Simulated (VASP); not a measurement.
# MoPt3 (Pm-3m) in VASP: a series of runs

The runs below take MoPt3 through single point, with r2SCAN.

All numbers are computed with VASP 6.6.1; they aren't measurements. Logs are shortened: lines on timing, memory, paths and dates and some standing lists are left out, and cuts for length are marked.

## Step 1: The cell of the first run

It takes space group Pm-3m (No. 221, cubic). Conventional cell: a = 3.980 Å, b = 3.980 Å, c = 3.980 Å, α = 90.00°, β = 90.00°, γ = 90.00°. Within 3.7 Å of Mo (site symmetry m-3m) lie 12 Pt at 2.81 Å. Within 3.7 Å of Pt (site symmetry 4/mmm) lie 4 Mo at 2.81 Å and 8 Pt at 2.81 Å.

## Step 2: Single point, r2SCAN, collinear spin

Input file POSCAR:

```
MoPt3
1.0
    3.9795210000      0.0000000000      0.0000000000
    0.0000000000      3.9795210000      0.0000000000
    0.0000000000      0.0000000000      3.9795210000
Mo Pt
1 3
Direct
    0.0000000000      0.0000000000      0.0000000000
    0.5000000000      0.5000000000      0.0000000000
    0.5000000000      0.0000000000      0.5000000000
    0.0000000000      0.5000000000      0.5000000000
```

Input file INCAR.step1:

```
PREC     = Accurate       # precision mode
ENCUT    = 550            # plane-wave cutoff, eV
ISMEAR   = -1             # smearing method
SIGMA    = 0.05           # smearing width, eV
LREAL    = F              # projectors in reciprocal space
LASPH    = T              # aspherical terms in the spheres
NELM     = 200            # most SCF steps
ISPIN    = 2              # spin polarisation
MAGMOM   = 1.5 0 0 0      # initial moments
LMAXMIX  = 4              # l up to which the mixer works
NBANDS   = 34             # bands
GGA      = PE             # functional
ALGO     = Normal         # electronic algorithm
EDIFF    = 1E-5           # SCF threshold, eV
LWAVE    = T              # write WAVECAR
LCHARG   = F              # write CHGCAR
GGA_COMPAT= F
```

Input file INCAR.step2:

```
PREC     = Accurate       # precision mode
ENCUT    = 550            # plane-wave cutoff, eV
EDIFF    = 1E-6           # SCF threshold, eV
ISMEAR   = -1             # smearing method
SIGMA    = 0.05           # smearing width, eV
LREAL    = F              # projectors in reciprocal space
LASPH    = T              # aspherical terms in the spheres
NELM     = 200            # most SCF steps
ALGO     = Normal         # electronic algorithm
ISIF     = 2              # what is computed and relaxed
LWAVE    = F              # write WAVECAR
LCHARG   = F              # write CHGCAR
ISPIN    = 2              # spin polarisation
MAGMOM   = 1.5 0 0 0      # initial moments
LORBIT   = 11             # projections on sites
LMAXMIX  = 4              # l up to which the mixer works
METAGGA  = R2SCAN         # meta-GGA
LMIXTAU  = T            
NBANDS   = 34             # bands
ISTART   = 1            
GGA_COMPAT= F
```

Input file KPOINTS:

```
regular mesh
0
Gamma
  9 9 9
```

Potentials or basis: VASP PAW PBE potentials, release 64 (Mo_sv, Pt).

Command:

```bash
cat potpaw_PBE.64/Mo_sv/POTCAR potpaw_PBE.64/Pt/POTCAR > POTCAR
cp INCAR.step1 INCAR
mpirun -np 1 vasp_std > vasp.out
cp INCAR.step2 INCAR
mpirun -np 1 vasp_std > vasp.out
```

OUTCAR:

```text
PREC = Accurate
   ENCUT = 550
   EDIFF = 1E-6
   ISMEAR = -1
   LREAL = F
   LASPH = T
   NELM = 200
   ISIF = 2
   ISPIN = 2
   LORBIT = 11
   METAGGA = R2SCAN
   ISTART = 1

 ion  position               nearest neighbor table
   1  0.000  0.000  0.000-   2 2.81   3 2.81   4 2.81   3 2.81   4 2.81   2 2.81   4 2.81   4 2.81
                             2 2.81   3 2.81   3 2.81   2 2.81
   2  0.500  0.500  0.000-   1 2.81   3 2.81   4 2.81   3 2.81   4 2.81   1 2.81   3 2.81   3 2.81
                             1 2.81   4 2.81   4 2.81   1 2.81
   3  0.500  0.000  0.500-   1 2.81   2 2.81   4 2.81   1 2.81   2 2.81   2 2.81   4 2.81   2 2.81
                             1 2.81   4 2.81   1 2.81   4 2.81
   4  0.000  0.500  0.500-   1 2.81   2 2.81   3 2.81   1 2.81   2 2.81   1 2.81   3 2.81   1 2.81
                             2 2.81   3 2.81   2 2.81   3 2.81

  LATTYP: Found a simple cubic cell.
 ALAT       =     3.9795210000

  Lattice vectors:

 A1 = (   3.9795210000,   0.0000000000,   0.0000000000)
 A2 = (   0.0000000000,   3.9795210000,   0.0000000000)
 A3 = (   0.0000000000,   0.0000000000,   3.9795210000)

Analysis of symmetry for initial positions (statically):
=====================================================================
 Subroutine PRICEL returns:
 Original cell was already a primitive cell.

 Routine SETGRP: Setting up the symmetry group for a
 simple cubic supercell.

 Subroutine GETGRP returns: Found 48 space group operations
 (whereof 48 operations were pure point group operations)
 out of a pool of 48 trial point group operations.

The static configuration has the point symmetry O_h .

Analysis of symmetry for dynamics (positions and initial velocities):
=====================================================================
 Subroutine PRICEL returns:
 Original cell was already a primitive cell.

 Routine SETGRP: Setting up the symmetry group for a
 simple cubic supercell.

 Subroutine GETGRP returns: Found 48 space group operations
 (whereof 48 operations were pure point group operations)
 out of a pool of 48 trial point group operations.

The dynamic configuration has the point symmetry O_h .

Analysis of structural, dynamic, and magnetic symmetry:
=====================================================================
 Subroutine PRICEL returns:
 Original cell was already a primitive cell.

 Routine SETGRP: Setting up the symmetry group for a
 simple cubic supercell.

 Subroutine GETGRP returns: Found 48 space group operations
 (whereof 48 operations were pure point group operations)
 out of a pool of 48 trial point group operations.

The overall configuration has the point symmetry O_h .

 Subroutine INISYM returns: Found 48 space group operations
 (whereof 48 operations are pure point group operations),
 and found     1 'primitive' translations

----------------------------------------------------------------------------------------

                                     Primitive cell

  volume of cell :      63.0220

  direct lattice vectors                    reciprocal lattice vectors
     3.979521000  0.000000000  0.000000000     0.251286524  0.000000000  0.000000000
     0.000000000  3.979521000  0.000000000     0.000000000  0.251286524  0.000000000
     0.000000000  0.000000000  3.979521000     0.000000000  0.000000000  0.251286524

  length of vectors
     3.979521000  3.979521000  3.979521000     0.251286524  0.251286524  0.251286524

  position of ions in fractional coordinates (direct lattice)
     0.000000000  0.000000000  0.000000000
     0.500000000  0.500000000  0.000000000
     0.500000000  0.000000000  0.500000000
     0.000000000  0.500000000  0.500000000

  ion indices of the primitive-cell ions
   primitive index   ion index
                 1           1
                 2           2
                 3           3
                 4           4

----------------------------------------------------------------------------------------

 KPOINTS: regular mesh

Automatic generation of k-mesh.
 Grid dimensions read from file:
 generate k-points for:    9    9    9

 Generating k-lattice:

  Cartesian coordinates                     Fractional coordinates (reciprocal lattice)
     0.027920725  0.000000000  0.000000000     0.111111111  0.000000000  0.000000000
     0.000000000  0.027920725  0.000000000     0.000000000  0.111111111  0.000000000
     0.000000000  0.000000000  0.027920725     0.000000000  0.000000000  0.111111111

  Length of vectors
     0.027920725  0.027920725  0.027920725

  Shift w.r.t. Gamma in fractional coordinates (k-lattice)
     0.000000000  0.000000000  0.000000000

 Subroutine IBZKPT returns following result:
 ===========================================

 Found     35 irreducible k-points:

 Following reciprocal coordinates:
            Coordinates               Weight
  0.000000  0.000000  0.000000      1.000000
  0.111111  0.000000  0.000000      6.000000
  0.222222  0.000000  0.000000      6.000000
  0.333333  0.000000  0.000000      6.000000
  0.444444  0.000000  0.000000      6.000000
  0.111111  0.111111  0.000000     12.000000
[... 16 lines left out ...]
  0.333333  0.333333  0.111111     24.000000
  0.444444  0.333333  0.111111     48.000000
 [... further k-points ...]
   k-points           NKPTS =     35   k-points in BZ     NKDIM =     35   number of bands    NBANDS=     34
   number of dos      NEDOS =    301   number of ions     NIONS =      4
   total plane-waves  NPLWV =  27000
   dimension x,y,z NGX =    30 NGY =   30 NGZ =   30
   dimension x,y,z NGXF=    60 NGYF=   60 NGZF=   60
   ions per type =               1   3
   NGX,Y,Z   is equivalent  to a cutoff of  12.53, 12.53, 12.53 a.u.
   NGXF,Y,Z  is equivalent  to a cutoff of  25.07, 25.07, 25.07 a.u.
 SYSTEM =  unknown system
   PREC   = accura    normal or accurate (medium, high low for compatibility)
   ISTART =      1    job   : 0-new  1-cont  2-samecut
   ICHARG =      0    charge: 1-file 2-atom 10-const
   ISPIN  =      2    spin polarized calculation?
   LNONCOLLINEAR =      F non collinear calculations
   LSORBIT =      F    spin-orbit coupling
   LASPH  =      T    aspherical Exc in radial PAW
   ENCUT  =  550.0 eV  40.42 Ry    6.36 a.u.   7.61  7.61  7.61*2*pi/ulx,y,z
   NELM   =    200;   NELMIN=  2; NELMDL=  0     # of ELM steps
   EDIFF  = 0.1E-05   stopping-criterion for ELM
   LREAL  =      F    real-space projection
   EDIFFG = 0.1E-04   stopping-criterion for IOM
   NSW    =      0    number of steps for IOM
   IBRION =     -1    ionic relax: 0-MD 1-quasi-New 2-CG
   NFREE  =      0    steps in history (QN), initial steepest desc. (CG)
   ISIF   =      2    stress and relaxation
   ISYM   =      2    0-nonsym 1-usesym 2-fastsym
   POTIM  = 0.5000    time-step for ionic-motion
   TEBEG  =    0.0;   TEEND  =   0.0 temperature during run
   PSTRESS=    0.0 pullay stress
   NELECT =      44.0000    total number of electrons
   NUPDOWN=      -1.0000    fix difference up-down
   EMIN   =  10.00;   EMAX   =-10.00  energy-range for DOS
   EFERMI =   0.00;   METHOD = LEGACY
   ISMEAR =    -1;   SIGMA  =   0.05  broadening in eV -4-tet -1-fermi 0-gaus
   EFERMI_NEDOS =   21; number of points for ismear=-14 and -15
   IALGO  =     38    algorithm
   IMIX   =      4    mixing-type and parameters
     AMIX     =   0.40;   BMIX     =  1.00
     AMIX_MAG =   1.60;   BMIX_MAG =  1.00
  volume/ion in A,a.u.               =      15.76       106.32
  Fermi-wavevector in a.u.,A,eV,Ry     =   1.452318  2.744482 28.697766  2.109226
  Thomas-Fermi vector in A             =   2.569713
   LORBIT       =     11    0 simple, 1 ext, 2 COOP (PROOUT), +10 PAW based schemes
   METAGGA = R2SCAN    functional components
   LHFCALC =     F    Hartree Fock is set to
   AEXX    =    0.0000 exact exchange contribution
   IVDW    =     0    specifies the selected vdW correction
   LEPSILON=     F    determine dielectric tensor
   LRPA    =     F    only Hartree local field effects (RPA)
 spin polarized calculation
  energy-cutoff  :      550.00
  volume of cell :       63.02
 maximum number of plane-waves:      1865
   NGX = 15   NGY = 15   NGZ = 15

 number of electron      44.0000014 magnetization       2.1255014

 Free energy of the ion-electron system (eV)
  ---------------------------------------------------
  ext. energy  EPLUGINS =         0.00000000
  ---------------------------------------------------
  free energy    TOTEN  =      -181.25268784 eV

  energy without entropy =     -181.23047339  energy(sigma->0) =     -181.24158061

 E-fermi :  11.2167     XC(G=0): -14.3898

 val. band max:       11.2118452510   @ k =   0.4444   0.1111   0.1111
 cond. band min:      11.2243939826   @ k =   0.4444   0.4444   0.3333
 fundamental gap:      0.0125487316
 Fermi energy:        11.2166512239

 spin component 1

 k-point     1 :       0.0000    0.0000    0.0000
  band No.  band energies     occupation
      1     -52.9741      1.00000
      2     -26.3944      1.00000
      3     -26.3944      1.00000
      4     -26.3944      1.00000
      5       1.1540      1.00000
      6       3.8764      1.00000
[... 877 lines left out ...]
     33      24.0852      0.00000
     34      24.8147      0.00000

 [... further k-points ...]

 spin component 2

 k-point     1 :       0.0000    0.0000    0.0000
  band No.  band energies     occupation
      1     -51.4911      1.00000
      2     -24.7280      1.00000
      3     -24.7280      1.00000
      4     -24.7280      1.00000
      5       1.2128      1.00000
      6       4.2240      1.00000
[... 877 lines left out ...]
     33      24.5268      0.00000
     34      25.2312      0.00000

 [... further k-points ...]

------------------------ aborting loop because EDIFF is reached ----------------------------------------

  FORCE on cell =-STRESS in cart. coord.  units (eV):
  Direction    XX          YY          ZZ          XY          YZ          ZX
  --------------------------------------------------------------------------------------
  -------------------------------------------------------------------------------------
  Total       -1.9516464     -1.9516464     -1.9516464      0.0000000      0.0000000      0.0000000
  in kB      -49.6157222    -49.6157222    -49.6157222      0.0000000      0.0000000      0.0000000
  external PRESSURE =     -49.6157222 kB  Pullay stress =       0.0000000 kB

 VOLUME and BASIS-vectors are now :
 -----------------------------------------------------------------------------
  energy-cutoff  :      550.00
  volume of cell :       63.02
      direct lattice vectors                 reciprocal lattice vectors
     3.979521000  0.000000000  0.000000000     0.251286524  0.000000000  0.000000000
     0.000000000  3.979521000  0.000000000     0.000000000  0.251286524  0.000000000
     0.000000000  0.000000000  3.979521000     0.000000000  0.000000000  0.251286524

 POSITION                                       TOTAL-FORCE (eV/Angst)
 -----------------------------------------------------------------------------------
      0.00000      0.00000      0.00000         0.000000      0.000000      0.000000
      1.98976      1.98976      0.00000         0.000000      0.000000      0.000000
      1.98976      0.00000      1.98976         0.000000      0.000000      0.000000
      0.00000      1.98976      1.98976         0.000000      0.000000      0.000000
 -----------------------------------------------------------------------------------
    total drift:                                0.000000      0.000000     -0.000000

  FREE ENERGIE OF THE ION-ELECTRON SYSTEM (eV)
  ---------------------------------------------------
  free  energy   TOTEN  =      -181.2526878434 eV

  energy  without entropy=     -181.2304733857  energy(sigma->0) =     -181.24158061

 total charge

# of ion       s       p       d       tot
------------------------------------------
    1        2.291   6.147   3.705  12.143
    2        0.668   0.620   8.039   9.327
    3        0.668   0.620   8.039   9.327
    4        0.668   0.620   8.039   9.327
--------------------------------------------------
tot          4.296   8.007  27.821  40.124

 magnetization (x)

# of ion       s       p       d       tot
------------------------------------------
    1        0.027   0.023   1.688   1.738
    2       -0.010  -0.001   0.093   0.082
    3       -0.010  -0.001   0.093   0.082
    4       -0.010  -0.001   0.093   0.082
--------------------------------------------------
tot         -0.003   0.020   1.967   1.984
```

Run time: 5.6 min. Hardware: 1 thread of Intel Xeon Platinum 8488C (Sapphire Rapids), shared host; peak memory 0.27 GiB.

What came out:

* Free energy: -181.2527 eV
* Pressure: -5.0 GPa
* Net moment: 2.13 μB per cell
* Site moments: Mo +1.74; Pt +0.08 μB
* Valence electrons inside the program's atomic spheres: Mo 12.14; Pt 9.33

Levels at points of the mesh, in eV from the Fermi level:
Spin up:
```csv
k point,band 21,band 22,band 23,band 24,band 25,band 26
"(0.00, 0.00, 0.00)",0.67,0.67,1.79,1.79,1.79,1.87
```
Spin down:
```
           k point  band 19  band 20  band 21  band 22  band 23  band 24
(0.00, 0.00, 0.00)     0.12     0.12     1.92     1.92     1.92     2.14
```

Caveat: the cell stands under tension; the PAW data sets were made with another functional, which shifts forces and pressure a little; spin-orbit coupling is left out, which moves the levels of the heavy elements.

(Part 1 of 2 ends here.)
